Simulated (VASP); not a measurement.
# MgO (Fm-3m) in VASP: single point with PBE-based screened hybrid with 15 % exact exchange

Aim: the single point of MgO with PBE-based screened hybrid with 15 % exact exchange.

All numbers are computed with VASP 6.6.1; they aren't measurements. Logs are shortened: lines on timing, memory, paths and dates and some standing lists are left out, and cuts for length are marked.

### 1 The cell of the first run

The structure is cubic, space group Fm-3m (No. 225). Conventional cell: a = 4.194 Å, b = 4.194 Å, c = 4.194 Å, α = 90.00°, β = 90.00°, γ = 90.00°. Mg (site symmetry m-3m) has 6 O at 2.10 Å within 2.8 Å. O (site symmetry m-3m) has 6 Mg at 2.10 Å within 2.8 Å.

### 2 Single point, PBE-based screened hybrid with 15 % exact exchange

Contents of POSCAR:

```
MgO
1.0
    0.0000000000      2.0970013927      2.0970013927
    2.0970013927      0.0000000000      2.0970013927
    2.0970013927      2.0970013927      0.0000000000
Mg O
1 1
Direct
    0.0000000000      0.0000000000      0.0000000000
    0.5000000000      0.5000000000      0.5000000000
```

Contents of INCAR.step1:

```
SYSTEM = MgO
PREC = Accurate
ENCUT = 520
EDIFF = 1E-5
ISMEAR = 0
SIGMA = 0.01
LREAL = .FALSE.
LASPH = .TRUE.
NELM = 80
ALGO = Normal
ISIF = 2
LWAVE = .TRUE.
NBANDS = 11
GGA = PE
LUSENCCL = .FALSE.
```

Contents of INCAR.step2:

```
SYSTEM = MgO
PREC = Accurate
ENCUT = 520
EDIFF = 1E-7
ISMEAR = 0
SIGMA = 0.01
LREAL = .FALSE.
LASPH = .TRUE.
NELM = 80
ALGO = Normal
ISIF = 2
LWAVE = .FALSE.
LCHARG = .TRUE.
GGA = PE
LHFCALC = .TRUE.
AEXX = 0.15
HFSCREEN = 0.2078
PRECFOCK = Normal
LELF = .TRUE.
LVHAR = .TRUE.
NBANDS = 11
ISTART = 1
LUSENCCL = .FALSE.
```

Contents of KPOINTS:

```
regular mesh
0
G
  8 8 8
  0 0 0
```

Potentials or basis: VASP PAW PBE potentials, release 64 (Mg, O).

Launch:

```console
$ cat potpaw_PBE.64/Mg/POTCAR potpaw_PBE.64/O/POTCAR > POTCAR
$ cp INCAR.step1 INCAR
$ mpirun -np 1 vasp_std > vasp.out
$ cp INCAR.step2 INCAR
$ mpirun -np 1 vasp_std > vasp.out
```

OUTCAR:

```text
SYSTEM = MgO
   PREC = Accurate
   ENCUT = 520
   EDIFF = 1E-7
   ISMEAR = 0
   LREAL = .FALSE.
   LASPH = .TRUE.
   NELM = 80
   ISIF = 2
   GGA = PE
   LHFCALC = .TRUE.
   AEXX = 0.15
   HFSCREEN = 0.2078
   PRECFOCK = Normal
   ISTART = 1

 ion  position               nearest neighbor table
   1  0.000  0.000  0.000-   2 2.10   2 2.10   2 2.10   2 2.10   2 2.10   2 2.10
   2  0.500  0.500  0.500-   1 2.10   1 2.10   1 2.10   1 2.10   1 2.10   1 2.10

  LATTYP: Found a face centered cubic cell.
 ALAT       =     4.1940027854

  Lattice vectors:

 A1 = (   0.0000000000,   2.0970013927,   2.0970013927)
 A2 = (   2.0970013927,   0.0000000000,   2.0970013927)
 A3 = (   2.0970013927,   2.0970013927,   0.0000000000)

Analysis of symmetry for initial positions (statically):
=====================================================================
 Subroutine PRICEL returns:
 Original cell was already a primitive cell.

 Routine SETGRP: Setting up the symmetry group for a
 face centered cubic supercell.

 Subroutine GETGRP returns: Found 48 space group operations
 (whereof 48 operations were pure point group operations)
 out of a pool of 48 trial point group operations.

The static configuration has the point symmetry O_h .

Analysis of symmetry for dynamics (positions and initial velocities):
=====================================================================
 Subroutine PRICEL returns:
 Original cell was already a primitive cell.

 Routine SETGRP: Setting up the symmetry group for a
 face centered cubic supercell.

 Subroutine GETGRP returns: Found 48 space group operations
 (whereof 48 operations were pure point group operations)
 out of a pool of 48 trial point group operations.

The dynamic configuration has the point symmetry O_h .

 Subroutine INISYM returns: Found 48 space group operations
 (whereof 48 operations are pure point group operations),
 and found     1 'primitive' translations

----------------------------------------------------------------------------------------

                                     Primitive cell

  volume of cell :      18.4428

  direct lattice vectors                    reciprocal lattice vectors
     0.000000000  2.097001393  2.097001393    -0.238435702  0.238435702  0.238435702
     2.097001393  0.000000000  2.097001393     0.238435702 -0.238435702  0.238435702
     2.097001393  2.097001393  0.000000000     0.238435702  0.238435702 -0.238435702

  length of vectors
     2.965607810  2.965607810  2.965607810     0.412982751  0.412982751  0.412982751

  position of ions in fractional coordinates (direct lattice)
     0.000000000  0.000000000  0.000000000
     0.500000000  0.500000000  0.500000000

  ion indices of the primitive-cell ions
   primitive index   ion index
                 1           1
                 2           2

----------------------------------------------------------------------------------------

 KPOINTS: regular mesh

Automatic generation of k-mesh.
 Grid dimensions read from file:
 generate k-points for:    8    8    8

 Generating k-lattice:

  Cartesian coordinates                     Fractional coordinates (reciprocal lattice)
    -0.029804463  0.029804463  0.029804463     0.125000000  0.000000000  0.000000000
     0.029804463 -0.029804463  0.029804463     0.000000000  0.125000000  0.000000000
     0.029804463  0.029804463 -0.029804463     0.000000000  0.000000000  0.125000000

  Length of vectors
     0.051622844  0.051622844  0.051622844

  Shift w.r.t. Gamma in fractional coordinates (k-lattice)
     0.000000000  0.000000000  0.000000000

 Subroutine IBZKPT returns following result:
 ===========================================

 Found     29 irreducible k-points:

 Following reciprocal coordinates:
            Coordinates               Weight
  0.000000  0.000000  0.000000      1.000000
  0.125000  0.000000  0.000000      8.000000
  0.250000  0.000000  0.000000      8.000000
  0.375000  0.000000  0.000000      8.000000
  0.500000  0.000000  0.000000      4.000000
  0.125000  0.125000  0.000000      6.000000
[... 16 lines left out ...]
  0.500000  0.250000  0.125000     48.000000
 -0.375000  0.250000  0.125000     24.000000
 [... further k-points ...]
   k-points           NKPTS =     29   k-points in BZ     NKDIM =    512   number of bands    NBANDS=     11
   number of dos      NEDOS =    301   number of ions     NIONS =      2
   total plane-waves  NPLWV =  13824
   dimension x,y,z NGX =    24 NGY =   24 NGZ =   24
   dimension x,y,z NGXF=    48 NGYF=   48 NGZF=   48
   ions per type =               1   1
   NGX,Y,Z   is equivalent  to a cutoff of  13.45, 13.45, 13.45 a.u.
   NGXF,Y,Z  is equivalent  to a cutoff of  26.91, 26.91, 26.91 a.u.
 SYSTEM =  MgO
   PREC   = accura    normal or accurate (medium, high low for compatibility)
   ISTART =      1    job   : 0-new  1-cont  2-samecut
   ICHARG =      0    charge: 1-file 2-atom 10-const
   ISPIN  =      1    spin polarized calculation?
   LNONCOLLINEAR =      F non collinear calculations
   LSORBIT =      F    spin-orbit coupling
   LASPH  =      T    aspherical Exc in radial PAW
   ENCUT  =  520.0 eV  38.22 Ry    6.18 a.u.   5.51  5.51  5.51*2*pi/ulx,y,z
   NELM   =     80;   NELMIN=  2; NELMDL=  0     # of ELM steps
   EDIFF  = 0.1E-06   stopping-criterion for ELM
   LREAL  =      F    real-space projection
   EDIFFG = 0.1E-05   stopping-criterion for IOM
   NSW    =      0    number of steps for IOM
   IBRION =     -1    ionic relax: 0-MD 1-quasi-New 2-CG
   NFREE  =      0    steps in history (QN), initial steepest desc. (CG)
   ISIF   =      2    stress and relaxation
   ISYM   =      3    0-nonsym 1-usesym 2-fastsym
   POTIM  = 0.5000    time-step for ionic-motion
   TEBEG  =    0.0;   TEEND  =   0.0 temperature during run
   PSTRESS=    0.0 pullay stress
   NELECT =       8.0000    total number of electrons
   NUPDOWN=      -1.0000    fix difference up-down
   EMIN   =  10.00;   EMAX   =-10.00  energy-range for DOS
   EFERMI =   0.00;   METHOD = LEGACY
   ISMEAR =     0;   SIGMA  =   0.01  broadening in eV -4-tet -1-fermi 0-gaus
   EFERMI_NEDOS =   21; number of points for ismear=-14 and -15
   IALGO  =     38    algorithm
   IMIX   =      1    mixing-type and parameters
     AMIX     =   0.40;   BMIX     =  1.00
     AMIX_MAG =   1.60;   BMIX_MAG =  1.00
  volume/ion in A,a.u.               =       9.22        62.23
  Fermi-wavevector in a.u.,A,eV,Ry     =   1.239261  2.341864 20.895389  1.535768
  Thomas-Fermi vector in A             =   2.373752
   LORBIT       =      0    0 simple, 1 ext, 2 COOP (PROOUT), +10 PAW based schemes
   GGA     = PE    functional components
   LHFCALC =     T    Hartree Fock is set to
   PRECFOCK=normal    Normal, Fast or Accurate (Low or Medium for compatibility)
   ENCUT4O =  -1.0   cutoff for four orbital integrals eV
   NKREDX  =     1    reduce k-point grid by
   NKREDY  =     1    reduce k-point grid by
   NKREDZ  =     1    reduce k-point grid by
   AEXX    =    0.1500 exact exchange contribution
   HFSCREEN=    0.2078 screening length (either q_TF or 0.3 A-1)
   HFSCREENC=   0.2078 screening length for correlation (either q_TF or 0.3 A-1)
   ENCUTFOCK=  -1.0 apply spherical cutoff to Coloumb kernel
   IVDW    =     0    specifies the selected vdW correction
   LEPSILON=     F    determine dielectric tensor
   LRPA    =     F    only Hartree local field effects (RPA)
 non-spin polarized calculation
 Gauss-broadening in eV      SIGMA  =   0.01
  energy-cutoff  :      520.00
  volume of cell :       18.44
 maximum number of plane-waves:       531
 NGX is ok and might be reduce to    24
  NGX = 18; NGY = 18; NGZ = 18

 number of electron       8.0000004 magnetization

 Free energy of the ion-electron system (eV)
  ---------------------------------------------------
  ext. energy  EPLUGINS =         0.00000000
  ---------------------------------------------------
  free energy    TOTEN  =       -13.27732312 eV

  energy without entropy =      -13.27732312  energy(sigma->0) =      -13.27732312

 E-fermi :   2.6088     XC(G=0):  -9.9411

 val. band max:        2.5406467025   @ k =   0.0000   0.0000   0.0000
 cond. band min:       8.4154766260   @ k =   0.0000   0.0000   0.0000
 fundamental gap:      5.8748299235
 Fermi energy:         2.6088480765

 k-point     1 :       0.0000    0.0000    0.0000
  band No.  band energies     occupation
      1     -15.7308      2.00000
      2       2.5406      2.00000
      3       2.5406      2.00000
      4       2.5406      2.00000
      5       8.4155      0.00000
      6      19.5822      0.00000
      7      19.5822      0.00000
      8      19.5822      0.00000
      9      23.5435      0.00000
     10      25.4256      0.00000
     11      25.4256      0.00000

 k-point     2 :       0.1250    0.0000    0.0000
  band No.  band energies     occupation
      1     -15.5584      2.00000
      2       1.5672      2.00000
      3       2.4294      2.00000
      4       2.4294      2.00000
      5       9.3395      0.00000
      6      17.8847      0.00000
      7      19.9624      0.00000
      8      19.9624      0.00000
      9      24.4808      0.00000
     10      24.4808      0.00000
     11      25.8167      0.00000

 k-point     3 :       0.2500    0.0000    0.0000
  band No.  band energies     occupation
      1     -15.1108      2.00000
      2      -0.2341      2.00000
      3       2.1731      2.00000
      4       2.1731      2.00000
      5      10.8281      0.00000
      6      16.3845      0.00000
      7      20.5063      0.00000
      8      20.5063      0.00000
      9      24.0964      0.00000
     10      24.0964      0.00000
     11      26.0736      0.00000

 k-point     4 :       0.3750    0.0000    0.0000
  band No.  band energies     occupation
      1     -14.6058      2.00000
      2      -1.7390      2.00000
      3       1.9320      2.00000
      4       1.9320      2.00000
      5      11.5105      0.00000
      6      16.3383      0.00000
      7      20.3562      0.00000
      8      20.3562      0.00000
      9      25.2478      0.00000
     10      25.4739      0.00000
     11      25.4739      0.00000

 k-point     5 :       0.5000    0.0000    0.0000
  band No.  band energies     occupation
      1     -14.3750      2.00000
      2      -2.3273      2.00000
      3       1.8360      2.00000
      4       1.8360      2.00000
      5      11.5792      0.00000
      6      16.6508      0.00000
      7      20.1896      0.00000
      8      20.1896      0.00000
      9      24.9152      0.00000
     10      26.5938      0.00000
     11      26.5938      0.00000
[... 211 lines left out ...]
 k-point    21 :       0.5000    0.5000    0.0000
  band No.  band energies     occupation
      1     -14.1014      2.00000
      2      -1.7825      2.00000
      3       1.0994      2.00000
      4       1.0994      2.00000
      5      12.7100      0.00000
      6      13.7756      0.00000
      7      17.1369      0.00000
      8      23.1544      0.00000
      9      23.1544      0.00000
     10      29.5510      0.00000
     11      30.9138      0.00000

 k-point    22 :       0.3750    0.2500    0.1250
  band No.  band energies     occupation
      1     -14.7901      2.00000
      2      -0.6171      2.00000
      3       1.3174      2.00000
      4       1.8811      2.00000
      5      12.3100      0.00000
      6      15.2015      0.00000
      7      18.9914      0.00000
      8      21.5350      0.00000
      9      22.0384      0.00000
     10      26.4575      0.00000
     11      29.9493      0.00000

 k-point    23 :       0.5000    0.2500    0.1250
  band No.  band energies     occupation
      1     -14.3925      2.00000
      2      -1.3617      2.00000
      3       0.7116      2.00000
      4       1.6117      2.00000
      5      13.2941      0.00000
      6      15.4915      0.00000
      7      17.8128      0.00000
      8      21.1366      0.00000
      9      23.6706      0.00000
     10      26.4669      0.00000
     11      30.1208      0.00000

 k-point    24 :      -0.3750    0.2500    0.1250
  band No.  band energies     occupation
      1     -14.2154      2.00000
      2      -1.6791      2.00000
      3       0.4940      2.00000
      4       1.4846      2.00000
      5      13.4304      0.00000
      6      16.1555      0.00000
      7      17.3680      0.00000
      8      20.8808      0.00000
      9      24.5117      0.00000
     10      26.1597      0.00000
     11      30.2476      0.00000

 [... further k-points ...]

------------------------ aborting loop because EDIFF is reached ----------------------------------------

  FORCE on cell =-STRESS in cart. coord.  units (eV):
  Direction    XX          YY          ZZ          XY          YZ          ZX
  --------------------------------------------------------------------------------------
  -------------------------------------------------------------------------------------
  Total        0.3228977      0.3228977      0.3228977     -0.0000000      0.0000000      0.0000000
  in kB       28.0510626     28.0510626     28.0510626     -0.0000000      0.0000000      0.0000000
  external PRESSURE =      28.0510626 kB  Pullay stress =       0.0000000 kB

 VOLUME and BASIS-vectors are now :
 -----------------------------------------------------------------------------
  energy-cutoff  :      520.00
  volume of cell :       18.44
      direct lattice vectors                 reciprocal lattice vectors
     0.000000000  2.097001393  2.097001393    -0.238435702  0.238435702  0.238435702
     2.097001393  0.000000000  2.097001393     0.238435702 -0.238435702  0.238435702
     2.097001393  2.097001393  0.000000000     0.238435702  0.238435702 -0.238435702

 POSITION                                       TOTAL-FORCE (eV/Angst)
 -----------------------------------------------------------------------------------
      0.00000      0.00000      0.00000         0.000000      0.000000      0.000000
      2.09700      2.09700      2.09700         0.000000      0.000000     -0.000000
 -----------------------------------------------------------------------------------
    total drift:                               -0.000000     -0.000000     -0.000000

  FREE ENERGIE OF THE ION-ELECTRON SYSTEM (eV)
  ---------------------------------------------------
  free  energy   TOTEN  =       -13.2773231184 eV

  energy  without entropy=      -13.2773231184  energy(sigma->0) =      -13.27732312
```

Wall time 65 min (1 × NVIDIA H100 80GB with 1 thread of AMD EPYC 7R13 (Zen 3), shared host); peak memory 1.2 GiB.

What came out:

```yaml
Free_energy: -13.2773 eV
Pressure: 2.8 GPa
Band_gap_on_the_k_mesh: 5.87 eV
```

Caveat: the PAW data sets were made with another functional, which shifts forces and pressure a little.
